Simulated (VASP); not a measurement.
Wanted: the native input for a VASP 6.6.1 run.

* Task: single point
* Functional: PBE
* Potentials or basis: VASP PAW PBE potentials, release 64 (Sn_d, Ir)
* Cutoff: 520 eV
* k mesh: 2 × 2 × 3
* Occupations: methfessel-paxton, width 0.15 eV
* Spin: no spin polarisation
* Dipole correction: no
* Further INCAR settings: LREAL = Auto; ALGO = Fast; EDIFF = 1e-07; NBANDS = 100

The structure of Sn8Ir7 (a cell with a defect) lies in POSCAR:

```
Sn8Ir7
1.0
    7.9909565000     -0.0000000100      0.0000000000
   -3.9954782400      6.9203691000      0.0000000000
    0.0000000000      0.0000000000      5.5776073200
Sn Ir
8 7
Direct
    0.1667202605      0.3330533341      0.2433749675
    0.3442263200      0.1555081800      0.7562620956
    0.1439036781      0.8216340659      0.2547721484
    0.3442182868      0.6880593989      0.7567485048
    0.6781308103      0.3558865100      0.2553351138
    0.8116672410      0.1555167062      0.7560480253
    0.6781103876      0.8216201946      0.2549426516
    0.8333872297      0.6663848332      0.7468967894
    0.0014484965      0.0026356976     -0.0072597438
    0.0035536849      0.0066175661      0.5054826986
    0.0012880493      0.4980952533     -0.0071566530
    0.0037156582      0.4964025691      0.5056008496
    0.5001098055     -0.0002060577      0.1162500267
    0.4972176303      0.4981647590     -0.0071168510
    0.4930377363      0.4963295968      0.5056555326
```

These files were run (other wordings do the same):

INCAR

```
  PREC = Accurate
  ENCUT = 520
  EDIFF = 1E-7
  ISMEAR = 1
  SIGMA = 0.15
  LREAL = Auto
  LASPH = T
  NELM = 80
  ALGO = Fast
  ISIF = 2
  LWAVE = F
  LCHARG = F
  GGA = PE
  NBANDS = 100
```

KPOINTS

```
regular mesh
0
Gamma
  2 2 3
```

Potentials or basis: VASP PAW PBE potentials, release 64 (Sn_d, Ir).

Launch:

```bash
$ cat potpaw_PBE.64/Sn_d/POTCAR potpaw_PBE.64/Ir/POTCAR > POTCAR
$ mpirun -np 1 vasp_std > vasp.out
```

Results of the run:

| Quantity | Value |
| --- | --- |
| Pressure | 3.7 GPa |
| Largest force | 2.478 eV/Å |
| Band gap on the k mesh | none (metal or under the smearing width) |

Caveat: the k mesh is coarse (spacing up to 0.45 Å⁻¹), so the values aren't converged.

Wall time 5.6 min on 1 thread of Intel(R) Xeon(R) 6975P-C (Granite Rapids), on a shared host, peak memory 0.46 GiB.
